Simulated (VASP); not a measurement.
# Si18N24O (a cell with a defect) in VASP: a series of runs, part 2 of 2

VASP 6.6.1. The steps go on from the part before.

**4. Single point, PBE**

Contents of INCAR:

```
PREC = Accurate ; ENCUT = 520
EDIFF = 1E-6 ; ISMEAR = -1
SIGMA = 0.01 ; LREAL = Auto
LASPH = True ; NELM = 80
ALGO = Normal ; ISIF = 2
LWAVE = False ; LCHARG = True
GGA = PE ; LELF = True
LVHAR = True ; NELECT = 200.0
NBANDS = 126
```

Contents of KPOINTS:

```
Automatic mesh
0
Gamma
  1 1 1
  0.25 0.25 0.25
```

Contents of POSCAR:

```
Si18N24O
1.0
    7.6633883341      0.0000000029      0.0000000000
   -3.8316941696      6.6366889750      0.0000000000
    0.0000000000      0.0000000000      8.7784169900
Si N O
18 24 1
Direct
    0.2266463432      0.8255468312      0.2549842976
    0.4071106210      0.2345745486      0.0839885680
    0.8272798342      0.5952863828      0.0757122407
    0.1733667263      0.4076263785      0.2498277991
    0.5931467307      0.7663843046      0.2506746375
    0.7675618579      0.1741821718      0.0826903464
    0.1948560074      0.8382754163      0.5949373555
    0.3961294008      0.2301873751      0.4184821183
    0.8173442363      0.5795069630      0.4118709837
    0.1701250195      0.4195629303      0.5840025889
    0.5834880038      0.7712072695      0.5848084059
    0.7663717027      0.1726467969      0.4164096177
    0.2414546982      0.8367278911      0.9180525548
    0.4196390657      0.2458550565      0.7511653685
    0.8529354810      0.6441189040      0.7331039878
    0.1736192614      0.4080330253      0.9161027578
    0.5912299776      0.7700150196      0.9153315398
    0.7623023015      0.1843920721      0.7497274636
    0.3322347504      0.6687244036      0.2522011209
    0.6669913614      0.3340144759      0.0810308299
    0.9641922231      0.6647068839      0.2449859545
    0.3016255977      0.9737471535      0.0896436543
    0.6692060905      0.7003293698      0.0821047881
    0.3313352185      0.3056991475      0.2486601784
    0.0297981297      0.3317076204      0.0837534694
    0.7001288178      0.0279311222      0.2488089148
    0.3267395414      0.6790149024      0.5844356809
    0.6531277062      0.3209478056      0.4067133436
    0.9636064521      0.6011266661      0.5631498325
    0.2816591480      0.9699976632      0.4186019835
    0.6689618561      0.6990614228      0.4181367264
    0.3310992873      0.3095021500      0.5845027266
    0.0295550683      0.3210775139      0.4129007828
    0.7016663123      0.0349758626      0.5830849381
    0.3321169817      0.6687420782      0.9237440302
    0.6784267821      0.3569239071      0.7517365076
    0.9768639871      0.6792364007      0.9151329436
    0.3501284675      0.9888637167      0.7594638608
    0.6467379924      0.6888935258      0.7499303193
    0.3293014608      0.3020928797      0.9190219979
    0.0294374379      0.3310718761      0.7524637296
    0.7055290421      0.0330155414      0.9170606436
    0.0157915233     -0.1068635048      0.6724889870
```

Potentials or basis: VASP PAW PBE potentials, release 64 (Si, N, O).

The run is started by

```sh
cat potpaw_PBE.64/Si/POTCAR potpaw_PBE.64/N/POTCAR potpaw_PBE.64/O/POTCAR > POTCAR
mpirun -np 1 vasp_std > vasp.out
```

OUTCAR:

```text
PREC = Accurate
   ENCUT = 520
   EDIFF = 1E-6
   ISMEAR = -1
   LREAL = Auto
   LASPH = True
   NELM = 80
   ISIF = 2
   GGA = PE
   NELECT = 200.0

 ion  position               nearest neighbor table
   1  0.227  0.826  0.255-  30 1.73  19 1.75  22 1.75  21 1.76  13 2.96   7 3.00   4 3.02   8 3.06
                             5 3.06   9 3.06   3 3.09   2 3.11
   2  0.407  0.235  0.084-  40 1.74  20 1.74  22 1.74  24 1.74  14 2.92   8 2.94   3 3.02   6 3.02
[... 1009 lines left out ...]
  -------------------------------------------------------------------------------------
  Total       20.9944524     21.6170465     21.8684296      4.7916613      3.2210270      2.7023547
  in kB       75.3401757     77.5744015     78.4765088     17.1952378     11.5588983      9.6976036
  external PRESSURE =      77.1303620 kB  Pullay stress =       0.0000000 kB

 VOLUME and BASIS-vectors are now :
 -----------------------------------------------------------------------------
  energy-cutoff  :      520.00
  volume of cell :      446.47
      direct lattice vectors                 reciprocal lattice vectors
     7.663388334  0.000000003  0.000000000     0.130490581  0.075338772  0.000000000
    -3.831694170  6.636688975  0.000000000    -0.000000000  0.150677545  0.000000000
     0.000000000  0.000000000  8.778416990     0.000000000  0.000000000  0.113915755

 POSITION                                       TOTAL-FORCE (eV/Angst)
 -----------------------------------------------------------------------------------
     -1.42636      5.47890      2.23836        -0.108312     -0.105561     -0.010809
      2.22103      1.55680      0.73729        -0.039815      0.103634     -0.018981
      4.05881      3.95073      0.66463         0.034276     -0.013719     -0.022068
     -0.23332      2.70529      2.19309        -0.038071      0.014422      0.004104
      1.60896      5.08625      2.20053         0.029269     -0.083248      0.015010
      5.21471      1.15599      0.72589         0.095366      0.094348     -0.009477
[... 35 lines left out ...]
      5.28024      0.21911      8.05034        -0.034558      0.077850      0.035920
     -3.30121      5.92747      5.90339        -0.038645      0.085283     -0.037121
 -----------------------------------------------------------------------------------
    total drift:                               -0.008639     -0.000376      0.004586

  FREE ENERGIE OF THE ION-ELECTRON SYSTEM (eV)
  ---------------------------------------------------
  free  energy   TOTEN  =      -331.5949045162 eV

  energy  without entropy=     -331.5949045162  energy(sigma->0) =     -331.59490452
```

Run time: 19 min. Hardware: 1 thread of AMD EPYC 7R43 (Zen 3), shared host; peak memory 0.6 GiB.

What came out:

```yaml
Free_energy: -331.5949 eV
Largest_force: 0.168 eV/Å
```

Forces in eV/Å, atoms in the order of the input:
```
Si  -0.108 -0.106 -0.011
Si  -0.040  0.104 -0.019
Si   0.034 -0.014 -0.022
Si  -0.038  0.014  0.004
Si   0.029 -0.083  0.015
Si   0.095  0.094 -0.009
Si   0.046 -0.143 -0.039
Si   0.005  0.092 -0.013
Si   0.011 -0.024 -0.002
Si  -0.069 -0.029  0.008
Si   0.053 -0.060 -0.003
Si   0.095  0.098 -0.002
Si  -0.114 -0.124  0.001
Si  -0.042  0.098  0.002
Si   0.042 -0.098 -0.011
Si  -0.031  0.002 -0.006
Si   0.037 -0.093  0.012
Si   0.118  0.098 -0.023
N   -0.030  0.002  0.001
N    0.021  0.016 -0.012
N    0.098  0.101  0.007
N    0.034 -0.095  0.014
N   -0.029  0.008 -0.015
N    0.041 -0.019  0.002
N   -0.083 -0.094 -0.008
N   -0.037  0.089 -0.002
N   -0.064  0.038 -0.002
N   -0.004  0.004 -0.033
N    0.075  0.073  0.113
N    0.002 -0.062  0.026
N   -0.042  0.011 -0.008
N    0.031 -0.019 -0.002
N   -0.075 -0.084  0.015
N   -0.046  0.081  0.010
N   -0.020 -0.003 -0.007
N    0.032  0.005 -0.012
N    0.100  0.119  0.026
N   -0.004 -0.085 -0.026
N   -0.011  0.015 -0.001
N    0.029  0.000  0.033
N   -0.067 -0.088  0.002
N   -0.035  0.078  0.036
O   -0.039  0.085 -0.037
```

Caveat: the k points lie up to 0.95 Å⁻¹ apart; the cell carries a net charge on a neutralising background, which shifts energy and pressure; the cell is charged against a uniform background, so pressure and absolute levels hang on convention.

**5. Single point, PBE**

Contents of INCAR:

```
SYSTEM = Si18N24O
PREC = Accurate
ENCUT = 520
EDIFF = 1E-6
ISMEAR = -1
SIGMA = 0.01
LREAL = Auto
LASPH = .TRUE.
NELM = 80
ALGO = Normal
ISIF = 2
LWAVE = .FALSE.
LCHARG = .TRUE.
GGA = PE
LELF = .TRUE.
LVHAR = .TRUE.
NELECT = 200.0
NBANDS = 126
```

KPOINTS is that of step 4.

Contents of POSCAR:

```
Si18N24O
1.0
    7.6633883300      0.0000000000      0.0000000000
   -3.8316941700      6.6366889800      0.0000000000
    0.0000000000      0.0000000000      8.7784169900
Si N O
18 24 1
Direct
    0.2313504823      0.8340645853      0.2521169318
    0.4071892045      0.2335982095      0.0835193319
    0.8258322710      0.5984424458      0.0886171403
    0.1736872181      0.4067026403      0.2499247075
    0.5807352033      0.7618212172      0.2461153171
    0.7662956442      0.1728317071      0.0846454702
    0.2471759910      0.8267680793      0.5846518431
    0.4194654815      0.2494530789      0.4176394858
    0.8372735323      0.6423915679      0.4282115843
    0.1857140981      0.4217860930      0.5832826714
    0.6446109318      0.7910521754      0.5661803508
    0.7712620977      0.1872237887      0.4186036984
    0.2361168363      0.8274355637      0.9175465740
    0.4076932557      0.2336294660      0.7498713612
    0.8366933331      0.5952429770      0.7517977516
    0.1752394696      0.4070596621      0.9161942532
    0.5971058071      0.7685310662      0.9093490929
    0.7696753949      0.1783887594      0.7490887713
    0.3226993310      0.6683749976      0.2394928607
    0.6681176994      0.3357830483      0.0859438092
    0.9699647796      0.6866450115      0.2524508598
    0.3056640294      0.9741062321      0.0822979814
    0.6666856547      0.7008339477      0.0788589010
    0.3197593291      0.2903190275      0.2464919327
    0.0291131532      0.3298299114      0.0823899083
    0.7002470532      0.0295963607      0.2520162089
    0.3578620340      0.6784735661      0.5850786079
    0.6788466899      0.3517185773      0.4181199288
    0.9878104008      0.6402380086      0.5928841493
    0.3102791527      0.9786576869      0.4179971972
    0.5994603790      0.6341170985      0.3978472891
    0.3296059901      0.2998823494      0.5862720601
    0.0363135220      0.3358611175      0.4167885652
    0.6894157848      0.0416234119      0.5837102513
    0.3361517654      0.6674351338      0.9141358237
    0.6683134589      0.3363186403      0.7570644434
    0.9737402915      0.6701242905      0.9233664814
    0.3030261232      0.9727509280      0.7528822157
    0.6820284780      0.7038456283      0.7487156490
    0.3308797380      0.3011663597      0.9173260014
    0.0341043604      0.3296264685      0.7507088671
    0.7013726904      0.0310393309      0.9158801484
   -0.1074521862     -0.1214885485      0.5021485351
```

Potentials or basis: VASP PAW PBE potentials, release 64 (Si, N, O).

The run is started by

```sh
cat potpaw_PBE.64/Si/POTCAR potpaw_PBE.64/N/POTCAR potpaw_PBE.64/O/POTCAR > POTCAR
mpirun -np 1 vasp_std > vasp.out
```

OUTCAR:

```text
SYSTEM = Si18N24O
   PREC = Accurate
   ENCUT = 520
   EDIFF = 1E-6
   ISMEAR = -1
   LREAL = Auto
   LASPH = .TRUE.
   NELM = 80
   ISIF = 2
   GGA = PE
   NELECT = 200.0

 ion  position               nearest neighbor table
   1  0.231  0.834  0.252-  19 1.73  21 1.74  30 1.74  22 1.76   7 2.92  13 2.94   5 2.99   9 3.04
                             2 3.04   3 3.06   4 3.08   8 3.12
   2  0.407  0.234  0.084-  24 1.73  22 1.74  40 1.74  20 1.75  14 2.93   8 2.94   6 3.01   3 3.02
                             1 3.04  16 3.07  13 3.07   4 3.08
   3  0.826  0.598  0.089-  21 1.73  23 1.75  37 1.75  20 1.76  15 2.96   9 3.00   2 3.02   5 3.06
                             6 3.06   1 3.06  17 3.09  13 3.11
[... 1009 lines left out ...]
  external PRESSURE =      76.4605270 kB  Pullay stress =       0.0000000 kB

 VOLUME and BASIS-vectors are now :
 -----------------------------------------------------------------------------
  energy-cutoff  :      520.00
  volume of cell :      446.47
      direct lattice vectors                 reciprocal lattice vectors
     7.663388330  0.000000000  0.000000000     0.130490582  0.075338772  0.000000000
    -3.831694170  6.636688980  0.000000000     0.000000000  0.150677545  0.000000000
     0.000000000  0.000000000  8.778416990     0.000000000  0.000000000  0.113915755

 POSITION                                       TOTAL-FORCE (eV/Angst)
 -----------------------------------------------------------------------------------
     -1.42295      5.53543      2.21319        -0.093035     -0.100536     -0.002345
      2.22537      1.55032      0.73317        -0.035725      0.088538     -0.003288
      4.03562      3.97168      0.77792         0.024409     -0.026501      0.014939
     -0.22733      2.69916      2.19394        -0.025720      0.013504      0.006216
      1.53133      5.05597      2.16050         0.030577     -0.100169     -0.007824
      5.21018      1.14703      0.74305         0.093647      0.103722     -0.019817
[... 35 lines left out ...]
      5.25596      0.20600      8.03998        -0.027950      0.096887      0.005964
      3.47375      5.83041      4.40807         0.031968      0.069557      0.030737
 -----------------------------------------------------------------------------------
    total drift:                               -0.009544      0.001369      0.000438

  FREE ENERGIE OF THE ION-ELECTRON SYSTEM (eV)
  ---------------------------------------------------
  free  energy   TOTEN  =      -331.5956108854 eV

  energy  without entropy=     -331.5956108854  energy(sigma->0) =     -331.59561089
```

Run time: 21 min. Hardware: 1 thread of AMD EPYC 7R43 (Zen 3), shared host; peak memory 0.59 GiB.

What came out:

```
Free energy   : -331.5956 eV
Largest force : 0.156 eV/Å
```

Forces on the atoms (eV/Å):
```
Si  -0.093 -0.101 -0.002
Si  -0.036  0.089 -0.003
Si   0.024 -0.027  0.015
Si  -0.026  0.014  0.006
Si   0.031 -0.100 -0.008
Si   0.094  0.104 -0.020
Si  -0.106 -0.114 -0.006
Si  -0.043  0.079 -0.021
Si   0.102 -0.057 -0.042
Si  -0.044  0.000 -0.007
Si  -0.017 -0.081  0.066
Si   0.114  0.080 -0.004
Si  -0.105 -0.102  0.022
Si  -0.030  0.104 -0.001
Si   0.019 -0.027  0.010
Si  -0.020  0.014  0.013
Si   0.034 -0.093  0.009
Si   0.092  0.104 -0.004
N   -0.012 -0.007  0.020
N    0.019  0.009  0.003
N    0.073  0.081 -0.007
N    0.035 -0.084 -0.021
N   -0.040  0.011  0.004
N    0.034 -0.002 -0.002
N   -0.086 -0.103  0.003
N   -0.035  0.074  0.003
N   -0.048  0.005  0.011
N    0.023 -0.005 -0.006
N    0.126  0.085 -0.026
N    0.022 -0.076  0.009
N   -0.025  0.037 -0.074
N    0.028  0.003  0.019
N   -0.070 -0.096  0.006
N   -0.033  0.095  0.024
N   -0.038 -0.003  0.013
N    0.008  0.001  0.011
N    0.104  0.112 -0.024
N    0.020 -0.087 -0.003
N   -0.046  0.017 -0.015
N    0.033 -0.018  0.008
N   -0.088 -0.102 -0.014
N   -0.028  0.097  0.006
O    0.032  0.070  0.031
```

Caveat: the k points lie up to 0.95 Å⁻¹ apart; the cell carries a net charge on a neutralising background, which shifts energy and pressure; the cell is charged against a uniform background, so pressure and absolute levels hang on convention.

**6. Single point, PBE**

Contents of INCAR:

```
SYSTEM = Si18N24O
  ALGO = Normal
  EDIFF = 1E-6
  ENCUT = 520
  GGA = PE
  ISIF = 2
  ISMEAR = -1
  LASPH = .True.
  LCHARG = .True.
  LELF = .True.
  LREAL = Auto
  LVHAR = .True.
  LWAVE = .False.
  NBANDS = 126
  NELECT = 200.0
  NELM = 80
  PREC = Accurate
  SIGMA = 0.01
```

KPOINTS is that of step 5.

Contents of POSCAR:

```
Si18N24O
1.0
    7.6633883300      0.0000000000      0.0000000000
   -3.8316941700      6.6366889800      0.0000000000
    0.0000000000      0.0000000000      8.7784169900
Si N O
18 24 1
Direct
    0.2266463816      0.8255468979      0.2549843557
    0.4071106161      0.2345745001      0.0839886053
    0.8272798316      0.5952864466      0.0757122840
    0.1733667737      0.4076264547      0.2498278451
    0.5931466501      0.7663842641      0.2506746948
    0.7675618952      0.1741821869      0.0826903075
    0.1948559613      0.8382753835      0.5949373339
    0.3961294252      0.2301873727      0.4184821710
    0.8173442226      0.5795068914      0.4118709562
    0.1701250106      0.4195629791      0.5840025606
    0.5834880511      0.7712073016      0.5848084006
    0.7663716646      0.1726467827      0.4164095878
    0.2414547499      0.8367279251      0.9180525383
    0.4196391350      0.2458551252      0.7511653875
    0.8529354725      0.6441189293      0.7331040445
    0.1736192326      0.4080329827      0.9161027562
    0.5912299826      0.7700149902      0.9153315466
    0.7623023750      0.1843920973      0.7497274289
    0.3322348233      0.6687244217      0.2522011659
    0.6669912824      0.3340144471      0.0810307827
    0.9641922423      0.6647069063      0.2449859698
    0.3016256243      0.9737471531      0.0896436112
    0.6692060510      0.7003293380      0.0821047805
    0.3313352316      0.3056991229      0.2486602086
    0.0297980432      0.3317075739      0.0837534832
    0.7001288710      0.0279310964      0.2488088687
    0.3267396218      0.6790149446      0.5844356683
    0.6531276709      0.3209478411      0.4067133065
    0.9636064865      0.6011267082      0.5631498259
    0.2816591581      0.9699976930      0.4186020104
    0.6689618506      0.6990613865      0.4181367784
    0.3310993465      0.3095022241      0.5845027647
    0.0295550819      0.3210775744      0.4129007547
    0.7016663677      0.0349758744      0.5830849692
    0.3321169316      0.6687420509      0.9237439973
    0.6784268332      0.3569239130      0.7517365611
    0.9768640172      0.6792364406      0.9151329914
    0.3501284631      0.9888637270      0.7594638085
    0.6467379770      0.6888935151      0.7499303129
    0.3293013660      0.3020928065      0.9190219614
    0.0294373881      0.3310718653      0.7524636854
    0.7055291072      0.0330155595      0.9170606738
    0.0157915320     -0.1068635282      0.6724890156
```

Potentials or basis: VASP PAW PBE potentials, release 64 (Si, N, O).

The run is started by

```sh
cat potpaw_PBE.64/Si/POTCAR potpaw_PBE.64/N/POTCAR potpaw_PBE.64/O/POTCAR > POTCAR
mpirun -np 1 vasp_std > vasp.out
```

OUTCAR:

```text
SYSTEM = Si18N24O
   EDIFF = 1E-6
   ENCUT = 520
   GGA = PE
   ISIF = 2
   ISMEAR = -1
   LASPH = .True.
   LREAL = Auto
   NELECT = 200.0
   NELM = 80
   PREC = Accurate

 ion  position               nearest neighbor table
   1  0.227  0.826  0.255-  30 1.73  19 1.75  22 1.75  21 1.76  13 2.96   7 3.00   4 3.02   8 3.06
                             5 3.06   9 3.06   3 3.09   2 3.11
   2  0.407  0.235  0.084-  40 1.74  20 1.74  22 1.74  24 1.74  14 2.92   8 2.94   3 3.02   6 3.02
                            13 3.03   4 3.08  16 3.09   1 3.11
   3  0.827  0.595  0.076-  37 1.73  21 1.74  20 1.75  23 1.76   9 2.95   2 3.02   6 3.02  15 3.02
                            17 3.08  13 3.09   1 3.09   5 3.11
[... 1009 lines left out ...]
  external PRESSURE =      77.1303762 kB  Pullay stress =       0.0000000 kB

 VOLUME and BASIS-vectors are now :
 -----------------------------------------------------------------------------
  energy-cutoff  :      520.00
  volume of cell :      446.47
      direct lattice vectors                 reciprocal lattice vectors
     7.663388330  0.000000000  0.000000000     0.130490582  0.075338772  0.000000000
    -3.831694170  6.636688980  0.000000000     0.000000000  0.150677545  0.000000000
     0.000000000  0.000000000  8.778416990     0.000000000  0.000000000  0.113915755

 POSITION                                       TOTAL-FORCE (eV/Angst)
 -----------------------------------------------------------------------------------
     -1.42636      5.47890      2.23836        -0.108309     -0.105569     -0.010828
      2.22103      1.55680      0.73729        -0.039828      0.103643     -0.018995
      4.05881      3.95073      0.66463         0.034280     -0.013732     -0.022078
     -0.23332      2.70529      2.19309        -0.038070      0.014405      0.004084
      1.60896      5.08625      2.20053         0.029295     -0.083242      0.015000
      5.21471      1.15599      0.72589         0.095351      0.094346     -0.009469
[... 35 lines left out ...]
      5.28024      0.21911      8.05034        -0.034560      0.077841      0.035904
     -3.30121      5.92747      5.90339        -0.038651      0.085286     -0.037122
 -----------------------------------------------------------------------------------
    total drift:                               -0.008639     -0.000377      0.004585

  FREE ENERGIE OF THE ION-ELECTRON SYSTEM (eV)
  ---------------------------------------------------
  free  energy   TOTEN  =      -331.5949045676 eV

  energy  without entropy=     -331.5949045676  energy(sigma->0) =     -331.59490457
```

Wall time 21 min (1 thread of AMD EPYC 7R43 (Zen 3), shared host); peak memory 0.6 GiB.

What came out:

* Free energy: -331.5949 eV
* Largest force: 0.168 eV/Å

Forces on the atoms (eV/Å):
```
Si  -0.108 -0.106 -0.011
Si  -0.040  0.104 -0.019
Si   0.034 -0.014 -0.022
Si  -0.038  0.014  0.004
Si   0.029 -0.083  0.015
Si   0.095  0.094 -0.009
Si   0.046 -0.143 -0.039
Si   0.005  0.092 -0.013
Si   0.011 -0.024 -0.002
Si  -0.069 -0.029  0.009
Si   0.053 -0.060 -0.003
Si   0.095  0.098 -0.002
Si  -0.114 -0.124  0.001
Si  -0.042  0.098  0.002
Si   0.042 -0.098 -0.012
Si  -0.031  0.002 -0.006
Si   0.037 -0.093  0.012
Si   0.118  0.098 -0.023
N   -0.030  0.002  0.001
N    0.021  0.016 -0.012
N    0.098  0.101  0.007
N    0.034 -0.095  0.014
N   -0.029  0.008 -0.015
N    0.041 -0.019  0.002
N   -0.083 -0.094 -0.008
N   -0.037  0.089 -0.002
N   -0.064  0.038 -0.002
N   -0.004  0.004 -0.033
N    0.075  0.073  0.113
N    0.002 -0.062  0.026
N   -0.042  0.011 -0.008
N    0.031 -0.019 -0.002
N   -0.075 -0.084  0.015
N   -0.046  0.081  0.010
N   -0.020 -0.003 -0.007
N    0.032  0.005 -0.012
N    0.100  0.119  0.026
N   -0.004 -0.085 -0.026
N   -0.011  0.015 -0.001
N    0.029  0.000  0.033
N   -0.067 -0.088  0.002
N   -0.035  0.078  0.036
O   -0.039  0.085 -0.037
```

Caveat: the k points lie up to 0.95 Å⁻¹ apart; the cell carries a net charge on a neutralising background, which shifts energy and pressure; the cell is charged against a uniform background, so pressure and absolute levels hang on convention.
